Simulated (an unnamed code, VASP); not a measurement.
# Cu2O (Cuprite): VASP beside the unnamed code, part 2 of 2

One calculation is typed for both programs; each brings its own data sets and cutoff. How far apart do they land?

VASP 6.6.1 and the unnamed code.

So far. Step 4 (Differences): Among the levels compared (up to four filled and three empty ones at each point), filled levels agree within 17 meV and empty ones within 36 meV. The unnamed code's pressure holds a Pulay correction of 0.42 GPa; VASP's holds none.

### 6. The unnamed code: band structure, PBE

Level of this step: the unnamed code beside VASP: Kohn-Sham DFT, plane waves, PBE (unnamed code).

The same path points are solved in both programs, so levels can be compared one by one.

The input, input.yaml:

```yaml
crystal:
  lattice:
    - [4.2685, 0.0, 0.0]
    - [0.0, 4.2685, 0.0]
    - [0.0, 0.0, 4.2685]
  atoms:
    - { symbol: Cu, position: [0.25, 0.25, 0.25] }
    - { symbol: Cu, position: [0.25, 0.75, 0.75] }
    - { symbol: Cu, position: [0.75, 0.75, 0.25] }
    - { symbol: Cu, position: [0.75, 0.25, 0.75] }
    - { symbol: O, position: [0.0, 0.0, 0.0] }
    - { symbol: O, position: [0.5, 0.5, 0.5] }
hamiltonian:
  xc: pbe
  pseudopotentials: { kind: paw }
kpoints:
  mp_grid: { grid: [3, 3, 3] }
  band_path:
    path:
      - [0.0, 0.0, 0.0]
      - [0.0, 0.1, 0.0]
      - [0.0, 0.2, 0.0]
      - [0.0, 0.3, 0.0]
      - [0.0, 0.43333, 0.0]
      - [0.0, 0.5, 0.0]
      - [0.1, 0.5, 0.0]
      - [0.2, 0.5, 0.0]
      - [0.33333, 0.5, 0.0]
      - [0.43333, 0.5, 0.0]
      - [0.5, 0.5, 0.0]
      - [0.36667, 0.36667, 0.0]
      - [0.26667, 0.26667, 0.0]
      - [0.16667, 0.16667, 0.0]
      - [0.06667, 0.06667, 0.0]
      - [0.03333, 0.03333, 0.03333]
      - [0.13333, 0.13333, 0.13333]
      - [0.23333, 0.23333, 0.23333]
      - [0.33333, 0.33333, 0.33333]
      - [0.46667, 0.46667, 0.46667]
      - [0.46667, 0.5, 0.46667]
      - [0.36667, 0.5, 0.36667]
      - [0.23333, 0.5, 0.23333]
      - [0.13333, 0.5, 0.13333]
      - [0.03333, 0.5, 0.03333]
      - [0.5, 0.5, 0.03333]
      - [0.5, 0.5, 0.16667]
      - [0.5, 0.5, 0.26667]
      - [0.5, 0.5, 0.36667]
      - [0.5, 0.5, 0.5]
    npoints: 1
scf:
  occupations: { method: gaussian, width: 0.02 }
  n_extra_bands: 9
output:
  forces: true
  stress: true
  eigenvalues: true
```

Launch:

```bash
dft run input.yaml --threads 4 --pin off --max-ram 9216MiB --backend cpu --events-out ev --progress --plain --runs-dir out
```

Numbers of over 12 decimals in the logs are rounded to 6 here.

What it wrote:

```text
[...]
Crystal: 6 atoms, lattice volume = 77.772 Å³
Basis set: ecut = 420 eV, 1503 PW (Γ), exchange–correlation on 60×60×60 points (8 copies of the dense FFT grid, shifted against one another)
Bands: 53, of which v1, the nominal top of the filled ones, is band 44 counted from 1 (43 counted from 0)
Symmetry: 48 space group operations
[...]
k-points: 4 of 27
[...]
--- Band table (eV) ---
  k-point 0: bands = [... 40 lower, 9.3598, 10.9068, 10.9068, 10.9068, 11.4278, 12.1279, 12.1279, 18.7778, ... 5 higher]
  k-point 1: bands = [... 40 lower, 9.5137, 9.5137, 10.6579, 10.6579, 12.3191, 13.6330, 13.6372, 16.8839, ... 5 higher]
  k-point 2: bands = [... 40 lower, 9.5569, 9.6022, 10.2613, 10.4624, 12.7439, 13.2950, 14.4598, 15.2592, ... 5 higher]
  k-point 3: bands = [... 40 lower, 9.6978, 10.1418, 10.1418, 10.1662, 13.2365, 13.9311, 13.9311, 14.9716, ... 5 higher]
[key lines of the parts left out:]
SCF converged after 7 iterations
Free energy (F): -27632.943619 eV
Fermi energy:    11.167752 eV
P = ⅓ Tr σ = 2.7782 GPa (27.782 kbar)
```

It took 1.3 s on 4 threads of Arm Neoverse V2, shared host; peak memory 0.38 GiB; 4.4 s of CPU time.

### 7. VASP: band structure, PBE

The same cell, functional, mesh and smearing now go to VASP, with its own data sets and cutoff.

The input, INCAR:

```
SYSTEM = Cu2O
PREC = Accurate
ENCUT = 520
EDIFF = 1E-06
NELM = 100
ISMEAR = 0
SIGMA = 0.02
LREAL = .FALSE.
ALGO = Normal
GGA = PE
NBANDS = 44
LASPH = .TRUE.
LORBIT = 11
LWAVE = .FALSE.
LCHARG = .FALSE.
KPAR = 2
NCORE = 4
```

The input, POSCAR:

```
Cu2O
1.0
    4.2685000000      0.0000000000      0.0000000000
    0.0000000000      4.2685000000      0.0000000000
    0.0000000000      0.0000000000      4.2685000000
Cu O
4 2
Direct
    0.2500000000      0.2500000000      0.2500000000
    0.2500000000      0.7500000000      0.7500000000
    0.7500000000      0.7500000000      0.2500000000
    0.7500000000      0.2500000000      0.7500000000
    0.0000000000      0.0000000000      0.0000000000
    0.5000000000      0.5000000000      0.5000000000
```

The input, KPOINTS:

```
Automatic mesh
0
Gamma
3 3 3
0 0 0
```

The input, KPOINTS_OPT:

```
Line mode
16
Line-mode
Reciprocal
  0.00000000   0.00000000   0.00000000 GAMMA
  0.00000000   0.50000000   0.00000000 X

  0.00000000   0.50000000   0.00000000 X
  0.50000000   0.50000000   0.00000000 M

  0.50000000   0.50000000   0.00000000 M
  0.00000000   0.00000000   0.00000000 GAMMA

  0.00000000   0.00000000   0.00000000 GAMMA
  0.50000000   0.50000000   0.50000000 R

  0.50000000   0.50000000   0.50000000 R
  0.00000000   0.50000000   0.00000000 X

  0.50000000   0.50000000   0.00000000 M
  0.50000000   0.50000000   0.50000000 R
```

The projector-augmented-wave data sets are Cu and O (PBE family, release 64).

Launch:

```bash
mpirun -np 8 vasp_std
```

What it wrote:

```text
[banner, memory and clock lines left out]
running    8 mpi-ranks, on    1 nodes
[...]
LDA part: xc-table for (Slater+PW92), standard interpolation
 POSCAR, INCAR and KPOINTS ok, starting setup
[...]
entering main loop
       N       E                     dE             d eps       ncg     rms          rms(c)
DAV:   1     0.535471930855E+03    0.53547E+03   -0.23945E+04   368   0.200E+03
DAV:   2     0.593237474329E+02   -0.47615E+03   -0.43900E+03   352   0.398E+02
DAV:   3    -0.280951512583E+02   -0.87419E+02   -0.81981E+02   388   0.185E+02
DAV:   4    -0.332836890143E+02   -0.51885E+01   -0.51216E+01   472   0.551E+01
[...]
DAV:  12    -0.272316112436E+02    0.43702E-04   -0.26864E-04   456   0.162E-01    0.120E-02
DAV:  13    -0.272316113546E+02   -0.11107E-06   -0.28449E-05   444   0.680E-02    0.328E-03
DAV:  14    -0.272316115102E+02   -0.15560E-06   -0.37407E-06   332   0.247E-02
   1 F= -.27231612E+02 E0= -.27231612E+02  d E =-.150771E-42
 Start KPOINTS_OPT (optional k-point list driver)
k-point batch [1-4\96]
       N       E                     dE             ncg
DAV:   1     0.241749349478E+04    0.19506E+04      352
DAV:   2     0.519164282423E+03   -0.18983E+04      352
DAV:   3     0.164201821957E+03   -0.35496E+03      368
DAV:   4     0.140546658656E+03   -0.23655E+02      500
DAV:   5     0.140290476270E+03   -0.25618E+00      444
DAV:   6     0.140286449906E+03   -0.40264E-02      492
DAV:   7     0.140286359219E+03   -0.90687E-04      448
DAV:   8     0.140286355537E+03   -0.36814E-05      444
DAV:   9     0.140286355366E+03   -0.17076E-06      288
[...]
k-point batch [93-96\96]
       N       E                     dE             ncg
DAV:   1     0.242259549473E+04   -0.57280E+04      352
DAV:   2     0.494703310275E+03   -0.19279E+04      352
DAV:   3     0.146977391119E+03   -0.34773E+03      360
DAV:   4     0.129129268844E+03   -0.17848E+02      464
DAV:   5     0.128841157266E+03   -0.28811E+00      432
DAV:   6     0.128833517859E+03   -0.76394E-02      464
DAV:   7     0.128833220100E+03   -0.29776E-03      432
DAV:   8     0.128833204623E+03   -0.15478E-04      376
DAV:   9     0.128833203699E+03   -0.92339E-06      328
```

Hardware: 8 MPI ranks of Intel Xeon 6975P-C (Granite Rapids), shared host.

OUTCAR, selected parts (step 7):

```text
  Total        1.7762949      1.7762949      1.7762949      0.0000000      0.0000000     -0.0000000
  in kB       36.5931491     36.5931491     36.5931491      0.0000000      0.0000000     -0.0000000
  external PRESSURE =      36.5931491 kB  Pullay stress =       0.0000000 kB

 POSITION                                       TOTAL-FORCE (eV/Angst)
 -----------------------------------------------------------------------------------
      1.06713      1.06713      1.06713         0.000000     -0.000000     -0.000000
      1.06713      3.20138      3.20138         0.000000      0.000000      0.000000
      3.20138      3.20138      1.06713        -0.000000     -0.000000     -0.000000
      3.20138      1.06713      3.20138        -0.000000      0.000000     -0.000000
      0.00000      0.00000      0.00000        -0.000000      0.000000     -0.000000
      2.13425      2.13425      2.13425        -0.000000      0.000000     -0.000000
 -----------------------------------------------------------------------------------
    total drift:                               -0.000000      0.000000      0.000000

  FREE ENERGIE OF THE ION-ELECTRON SYSTEM (eV)
  ---------------------------------------------------
  free  energy   TOTEN  =       -27.2316115102 eV

  energy  without entropy=      -27.2316115102  energy(sigma->0) =      -27.23161151

[... 2 parts as in an earlier step ...]

[... 1 further part left out ...]
[key lines of the parts left out:]
E-fermi :   4.9112
```

At this level the cell is under a pressure of 3.7 GPa, so at these settings it is away from equilibrium.

### 8. Comparison

The two programs side by side:

```csv
quantity,unnamed code,VASP,difference
pressure (GPa),2.78,3.66,-0.88
gap over the path points (eV),0.521,0.526,-0.005
```

Levels at points of the path, from each program's valence-band top (eV; 4 filled, then empty):

```csv
k (reciprocal lattice),unnamed code,VASP
0.000 0.000 0.000,-1.55 0.00 0.00 0.00 0.52 1.22 1.22,-1.57 0.00 0.00 0.00 0.53 1.26 1.26
0.000 0.100 0.000,-1.56 -0.42 -0.03 -0.03 0.61 1.39 1.67,-1.58 -0.41 -0.02 -0.02 0.61 1.42 1.70
0.000 0.200 0.000,-1.57 -1.07 -0.10 -0.10 0.86 1.83 2.33,-1.59 -1.06 -0.10 -0.10 0.87 1.86 2.36
0.000 0.300 0.000,-1.46 -1.46 -0.21 -0.21 1.26 2.48 2.71,-1.46 -1.46 -0.21 -0.21 1.27 2.51 2.73
0.000 0.433 0.000,-1.23 -1.23 -0.36 -0.36 1.91 2.52 3.57,-1.23 -1.23 -0.36 -0.36 1.93 2.54 3.60
0.000 0.500 0.000,-1.19 -1.19 -0.39 -0.39 2.24 2.24 4.20,-1.19 -1.19 -0.39 -0.39 2.25 2.25 4.23
0.100 0.500 0.000,-1.20 -1.20 -0.42 -0.42 2.26 2.26 4.12,-1.20 -1.20 -0.42 -0.42 2.28 2.28 4.15
0.200 0.500 0.000,-1.23 -1.23 -0.49 -0.49 2.26 2.26 3.95,-1.23 -1.23 -0.49 -0.49 2.28 2.28 3.98
0.333 0.500 0.000,-1.24 -1.24 -0.59 -0.59 2.08 2.08 3.83,-1.23 -1.23 -0.59 -0.59 2.10 2.10 3.85
0.433 0.500 0.000,-1.21 -1.21 -0.64 -0.64 1.93 1.93 3.82,-1.21 -1.21 -0.64 -0.64 1.95 1.95 3.85
```

Among the levels compared (up to four filled and three empty ones at each point), filled levels agree within 19 meV and empty ones within 40 meV. The unnamed code's pressure holds a Pulay correction of 0.41 GPa; VASP's holds none.

### 9. Results

```json
{
 "difference in gap over the path points (band structure, PBEsol)": "-0.0056 eV",
 "difference in pressure (band structure, PBEsol)": "-0.84 GPa",
 "difference in gap over the path points (band structure, PBE)": "-0.0048 eV",
 "difference in pressure (band structure, PBE)": "-0.88 GPa"
}
```

The difference in pressure is -0.88 GPa (band structure, PBE), within the 1 GPa picked in this series as the mark of a large difference. For band structure, PBEsol: with the unnamed code's all-electron LAPW method the difference in gap over the path points shrinks in size, from -0.0056 to -0.0011 eV. The all-electron run, which needs no data set, lies 0.0011 eV from VASP and 0.0045 eV from the unnamed code's PAW result, so it sides with VASP. Differences of this kind measure data sets and numerical settings, not the functional's error against experiment.

[Lines on the potential files, build, host, timing and source positions are cut from VASP's logs without a mark.]

[Logs are printed without paths, hosts, clocks, repeated set-up lines and the standing remarks that a program may print on its own settings, such as how far it seeks lower states.]

[Hosts, paths, dates, database ids (printed as entryN), source tags and the programs' standing remarks are cut or masked in the printed files.]
